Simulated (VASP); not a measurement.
# ZrTi: single point with PBEsol

The system is ZrTi.

```
Zr Ti
1.0
     3.10899    0.00000    0.00000
    -1.55450    2.69247    0.00000
     0.00000    0.00000    4.82206
Zr Ti
1 1
Direct
  0.00000 0.00000 0.00000
  0.33333 0.66667 0.50000
```

This cell differs from its parent crystal: strain -0.0200 x Voigt [0, 0, 1, 0, 0, 0].

```yaml
Program: VASP 6.6.1
Task: single point
Functional: PBEsol
Potentials_or_basis: VASP PAW PBE potentials, release 64 (Zr_sv, Ti_sv)
Cutoff: 520 eV
k_mesh: 18 × 18 × 10
Occupations: gaussian, width 0.15 eV
Spin: no spin polarisation
Dipole_correction: no
Further_INCAR_settings: ALGO = Fast; EDIFF = 1e-06; NBANDS = 19
```

```
Pressure               : -2.4 GPa
Band gap on the k mesh : zero (bands 12 and 13 overlap by 1.03 eV)
```

Stress tensor (GPa, compression positive):
```
-3.02  0.00  0.00
 0.00 -3.02  0.00
 0.00  0.00 -1.23
```

Levels at points of the mesh, in eV from the Fermi level:
```tsv
k point	band 10	band 11	band 12	band 13	band 14	band 15
(0.00, 0.00, 0.00)	-2.88	0.72	0.72	1.06	1.30	1.48
(0.50, 0.00, 0.00)	-2.08	-2.02	-0.46	0.35	0.78	1.37
(0.00, 0.00, 0.50)	-3.90	0.16	0.17	0.59	0.59	0.63
(0.50, 0.00, 0.50)	-2.71	-0.90	-0.72	1.06	1.38	2.07
```

Wall time 4.4 min on 1 thread of Intel(R) Xeon(R) 6975P-C (Granite Rapids), with other jobs on the host, peak memory 0.29 GiB.

Caveat: the cell differs from its parent crystal (strain -0.0200 x Voigt [0, 0, 1, 0, 0, 0]); the PAW data sets were made with another functional, which shifts forces and pressure a little.
